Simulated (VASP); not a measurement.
# BaSr (Cmmm) in VASP: single point with LDA

Aim: the single point of BaSr with LDA.

All numbers are computed with VASP 6.6.1; they aren't measurements. Logs are shortened: lines on timing, memory, paths and dates and some standing lists are left out, and cuts for length are marked.

### Step 1. The cell of the first run

It takes space group Cmmm (No. 65, orthorhombic). The conventional cell has a = 5.067 Å, b = 7.000 Å, c = 6.989 Å, α = 90.00°, β = 90.00°, γ = 90.00°. Ba (site symmetry mmm) has 8 Sr at 4.32 to 4.95 Å and 6 Ba at 4.32 to 5.07 Å within 5.7 Å. Sr (site symmetry mmm) has 8 Ba at 4.32 to 4.95 Å and 6 Sr at 4.32 to 5.07 Å within 5.7 Å.

### Step 2. Single point, LDA, non-collinear spin, zero start, spin-orbit coupling

Contents of INCAR:

```
PREC = Accurate
ENCUT = 520
EDIFF = 1E-6
ISMEAR = -1
SIGMA = 0.05
LREAL = False
LASPH = True
NELM = 150
ALGO = Normal
ISIF = 2
LWAVE = False
LCHARG = False
MAGMOM = 0 0 0 0 0 0
LORBIT = 11
LSORBIT = True
GGA_COMPAT = False
LORBMOM = True
GGA = CA
NBANDS = 32
```

Contents of KPOINTS:

```
Automatic mesh
0
Gamma
  5 5 3
```

Contents of POSCAR:

```
BaSr
1.0
    2.5334416300     -3.5000377700      0.0000000000
    2.5334416300      3.5000377700      0.0000000000
    0.0000000000      0.0000000000      6.9893538900
Ba Sr
1 1
Direct
    0.0000000000      0.0000000000      0.0000000000
    0.5000000000      0.5000000000      0.5000000000
```

Potentials or basis: VASP PAW LDA potentials, release 64 (Ba_sv, Sr_sv).

Started as:

```sh
> cat potpaw_LDA.64/Ba_sv/POTCAR potpaw_LDA.64/Sr_sv/POTCAR > POTCAR
> mpirun -np 1 vasp_ncl > vasp.out
```

OUTCAR:

```text
PREC = Accurate
   ENCUT = 520
   EDIFF = 1E-6
   ISMEAR = -1
   LREAL = False
   LASPH = True
   NELM = 150
   ISIF = 2
   LORBIT = 11
   LSORBIT = True
   GGA = CA

 ion  position               nearest neighbor table
   1  0.000  0.000  0.000-   2 4.32   2 4.32   2 4.32   2 4.32
   2  0.500  0.500  0.500-   1 4.32   1 4.32   1 4.32   1 4.32

  LATTYP: Found a base centered orthorhombic cell.
 ALAT       =     5.0668832600
 B/A-ratio  =     1.3815347978
 C/A-ratio  =     1.3794187731

  Lattice vectors:

 A1 = (   2.5334416300,  -3.5000377700,   0.0000000000)
 A2 = (   2.5334416300,   3.5000377700,   0.0000000000)
 A3 = (   0.0000000000,   0.0000000000,   6.9893538900)

Analysis of symmetry for initial positions (statically):
=====================================================================
 Subroutine PRICEL returns:
 Original cell was already a primitive cell.

 Routine SETGRP: Setting up the symmetry group for a
 base centered orthorhombic supercell.

 Subroutine GETGRP returns: Found  8 space group operations
 (whereof  8 operations were pure point group operations)
 out of a pool of  8 trial point group operations.

The static configuration has the point symmetry D_2h.

Analysis of symmetry for dynamics (positions and initial velocities):
=====================================================================
 Subroutine PRICEL returns:
 Original cell was already a primitive cell.

 Routine SETGRP: Setting up the symmetry group for a
 base centered orthorhombic supercell.

 Subroutine GETGRP returns: Found  8 space group operations
 (whereof  8 operations were pure point group operations)
 out of a pool of  8 trial point group operations.

The dynamic configuration has the point symmetry D_2h.

Analysis of structural, dynamic, and magnetic symmetry:
=====================================================================
 Subroutine PRICEL returns:
 Original cell was already a primitive cell.

 Routine SETGRP: Setting up the symmetry group for a
 base centered orthorhombic supercell.

 Subroutine GETGRP returns: Found  8 space group operations
 (whereof  8 operations were pure point group operations)
 out of a pool of  8 trial point group operations.

The overall configuration has the point symmetry D_2h.

 Subroutine INISYM returns: Found  8 space group operations
 (whereof  8 operations are pure point group operations),
 and found     1 'primitive' translations

----------------------------------------------------------------------------------------

                                     Primitive cell

  volume of cell :     123.9512

  direct lattice vectors                    reciprocal lattice vectors
     2.533441630 -3.500037770  0.000000000     0.197359984 -0.142855601  0.000000000
     2.533441630  3.500037770  0.000000000     0.197359984  0.142855601  0.000000000
     0.000000000  0.000000000  6.989353890     0.000000000  0.000000000  0.143074741

  length of vectors
     4.320716478  4.320716478  6.989353890     0.243636381  0.243636381  0.143074741

  position of ions in fractional coordinates (direct lattice)
     0.000000000  0.000000000  0.000000000
     0.500000000  0.500000000  0.500000000

  ion indices of the primitive-cell ions
   primitive index   ion index
                 1           1
                 2           2

----------------------------------------------------------------------------------------

 KPOINTS: Automatic mesh

Automatic generation of k-mesh.
 Grid dimensions read from file:
 generate k-points for:    5    5    3

 Generating k-lattice:

  Cartesian coordinates                     Fractional coordinates (reciprocal lattice)
[... 89 lines left out ...]
 number of electron      20.0000000 magnetization       0.0000000      0.0000000      0.0000000

 number of electron      20.0000000 magnetization      -0.0000000     -0.0000000     -0.0000000

 number of electron      20.0000000 magnetization       0.0000000     -0.0000000      0.0000000

 number of electron      20.0000000 magnetization      -0.0000000     -0.0000000      0.0000000

 Free energy of the ion-electron system (eV)
  ---------------------------------------------------
  ext. energy  EPLUGINS =         0.00000000
  ---------------------------------------------------
  free energy    TOTEN  =        -4.33529282 eV

  energy without entropy =       -4.31961800  energy(sigma->0) =       -4.32745541

 E-fermi :   1.2737     XC(G=0):  -7.4331

 val. band max:        1.1883929220   @ k =   0.4000   0.4000   0.0000
 cond. band min:       1.3218810148   @ k =  -0.4000   0.2000   0.0000
 fundamental gap:      0.1334880928
 Fermi energy:         1.2737417706

 k-point     1 :       0.0000    0.0000    0.0000
  band No.  band energies     occupation
      1     -35.3191      1.00000
      2     -35.3191      1.00000
      3     -27.6106      1.00000
      4     -27.6106      1.00000
      5     -18.1444      1.00000
      6     -18.1444      1.00000
[... 619 lines left out ...]
     31       3.6814      0.00000
     32       3.6814      0.00000

------------------------ aborting loop because EDIFF is reached ----------------------------------------

  FORCE on cell =-STRESS in cart. coord.  units (eV):
  Direction    XX          YY          ZZ          XY          YZ          ZX
  --------------------------------------------------------------------------------------
  -------------------------------------------------------------------------------------
  Total       -1.3529890     -1.1141478     -1.4803359     -0.0000000      0.0000000      0.0000000
  in kB      -17.4885649    -14.4013340    -19.1346357     -0.0000000      0.0000000      0.0000000
  external PRESSURE =     -17.0081782 kB  Pullay stress =       0.0000000 kB

 VOLUME and BASIS-vectors are now :
 -----------------------------------------------------------------------------
  energy-cutoff  :      520.00
  volume of cell :      123.95
      direct lattice vectors                 reciprocal lattice vectors
     2.533441630 -3.500037770  0.000000000     0.197359984 -0.142855601  0.000000000
     2.533441630  3.500037770  0.000000000     0.197359984  0.142855601  0.000000000
     0.000000000  0.000000000  6.989353890     0.000000000  0.000000000  0.143074741

 POSITION                                       TOTAL-FORCE (eV/Angst)
 -----------------------------------------------------------------------------------
      0.00000      0.00000      0.00000         0.000000      0.000000      0.000000
      2.53344      0.00000      3.49468        -0.000000      0.000000      0.000000
 -----------------------------------------------------------------------------------
    total drift:                               -0.000000     -0.000000     -0.000000

  FREE ENERGIE OF THE ION-ELECTRON SYSTEM (eV)
  ---------------------------------------------------
  free  energy   TOTEN  =        -4.3352928156 eV

  energy  without entropy=       -4.3196179970  energy(sigma->0) =       -4.32745541

 orbital moment (x)

 # of ion     p       d       tot
 ----------------------------------------
  1         0.000   0.000   0.000
  2         0.000   0.000   0.000
 ----------------------------------------
            0.000   0.000   0.000

 orbital moment (y)

 # of ion     p       d       tot
 ----------------------------------------
  1         0.000   0.000   0.000
  2         0.000   0.000   0.000
 ----------------------------------------
            0.000   0.000   0.000

 orbital moment (z)

 # of ion     p       d       tot
 ----------------------------------------
  1         0.000  -0.000  -0.000
  2         0.000  -0.000  -0.000
 ----------------------------------------
            0.000  -0.000  -0.000

 Spin-Orbit-Coupling matrix elements

 Ion:    1  E_soc:     -0.4165514
 l=   1
     0.0000000    -0.0691296    -0.0693422
    -0.0691296     0.0000000    -0.0692277
    -0.0693422    -0.0692277     0.0000000
 l=   2
     0.0000000    -0.0000306     0.0000000     0.0000071    -0.0001047
    -0.0000306     0.0000000    -0.0001475    -0.0000646    -0.0000711
     0.0000000    -0.0001475     0.0000000    -0.0000924     0.0000000
     0.0000071    -0.0000646    -0.0000924     0.0000000    -0.0000725
    -0.0001047    -0.0000711     0.0000000    -0.0000725     0.0000000
 l=   3
     0.0000000     0.0000000     0.0000000     0.0000000     0.0000000     0.0000000     0.0000000
     0.0000000     0.0000000     0.0000000     0.0000000     0.0000000     0.0000000     0.0000000
     0.0000000     0.0000000     0.0000000     0.0000000     0.0000000     0.0000000     0.0000000
     0.0000000     0.0000000     0.0000000     0.0000000     0.0000000     0.0000000     0.0000000
     0.0000000     0.0000000     0.0000000     0.0000000     0.0000000     0.0000000     0.0000000
     0.0000000     0.0000000     0.0000000     0.0000000     0.0000000     0.0000000     0.0000000
     0.0000000     0.0000000     0.0000000     0.0000000     0.0000000     0.0000000     0.0000000

 Ion:    2  E_soc:     -0.1982403
 l=   1
     0.0000000    -0.0331179    -0.0330699
    -0.0331179     0.0000000    -0.0329748
    -0.0330699    -0.0329748     0.0000000
 l=   2
     0.0000000    -0.0000002     0.0000000     0.0000099     0.0000055
    -0.0000002     0.0000000     0.0000066     0.0000053     0.0000008
     0.0000000     0.0000066     0.0000000     0.0000122     0.0000000
     0.0000099     0.0000053     0.0000122     0.0000000     0.0000024
     0.0000055     0.0000008     0.0000000     0.0000024     0.0000000
 l=   3
     0.0000000     0.0000000     0.0000000     0.0000000     0.0000000     0.0000000     0.0000000
     0.0000000     0.0000000     0.0000000     0.0000000     0.0000000     0.0000000     0.0000000
     0.0000000     0.0000000     0.0000000     0.0000000     0.0000000     0.0000000     0.0000000
     0.0000000     0.0000000     0.0000000     0.0000000     0.0000000     0.0000000     0.0000000
     0.0000000     0.0000000     0.0000000     0.0000000     0.0000000     0.0000000     0.0000000
     0.0000000     0.0000000     0.0000000     0.0000000     0.0000000     0.0000000     0.0000000
     0.0000000     0.0000000     0.0000000     0.0000000     0.0000000     0.0000000     0.0000000

 total charge

# of ion       s       p       d       tot
------------------------------------------
    1        2.069   5.537   0.274   7.880
    2        2.070   5.722   0.123   7.914
--------------------------------------------------
tot          4.139  11.259   0.396  15.794

 magnetization (x)

# of ion       s       p       d       tot
------------------------------------------
    1        0.000   0.000   0.000   0.000
    2        0.000   0.000   0.000   0.000
--------------------------------------------------
tot          0.000   0.000   0.000   0.000

 magnetization (y)

# of ion       s       p       d       tot
------------------------------------------
    1        0.000   0.000   0.000   0.000
    2        0.000   0.000   0.000   0.000
--------------------------------------------------
tot          0.000   0.000   0.000   0.000

 magnetization (z)

# of ion       s       p       d       tot
------------------------------------------
    1        0.000  -0.000   0.000   0.000
    2        0.000   0.000   0.000   0.000
--------------------------------------------------
tot          0.000  -0.000   0.000   0.000
```

Run time: 2 min. Hardware: 1 thread of Intel Xeon Platinum 8259CL at 2.50GHz (Skylake/Cascade Lake), shared host; peak memory 0.39 GiB.

Results:

| Item | Value |
| --- | --- |
| Free energy | -4.3353 eV |
| Pressure | -1.7 GPa |
| Net moment | 0.00 μB per cell |
| Valence electrons inside the program's atomic spheres | Ba 7.88; Sr 7.91 |

Moments on the atoms (μB; x, y, z):
```
Ba  0.00 0.00 0.00
Sr  0.00 0.00 0.00
```
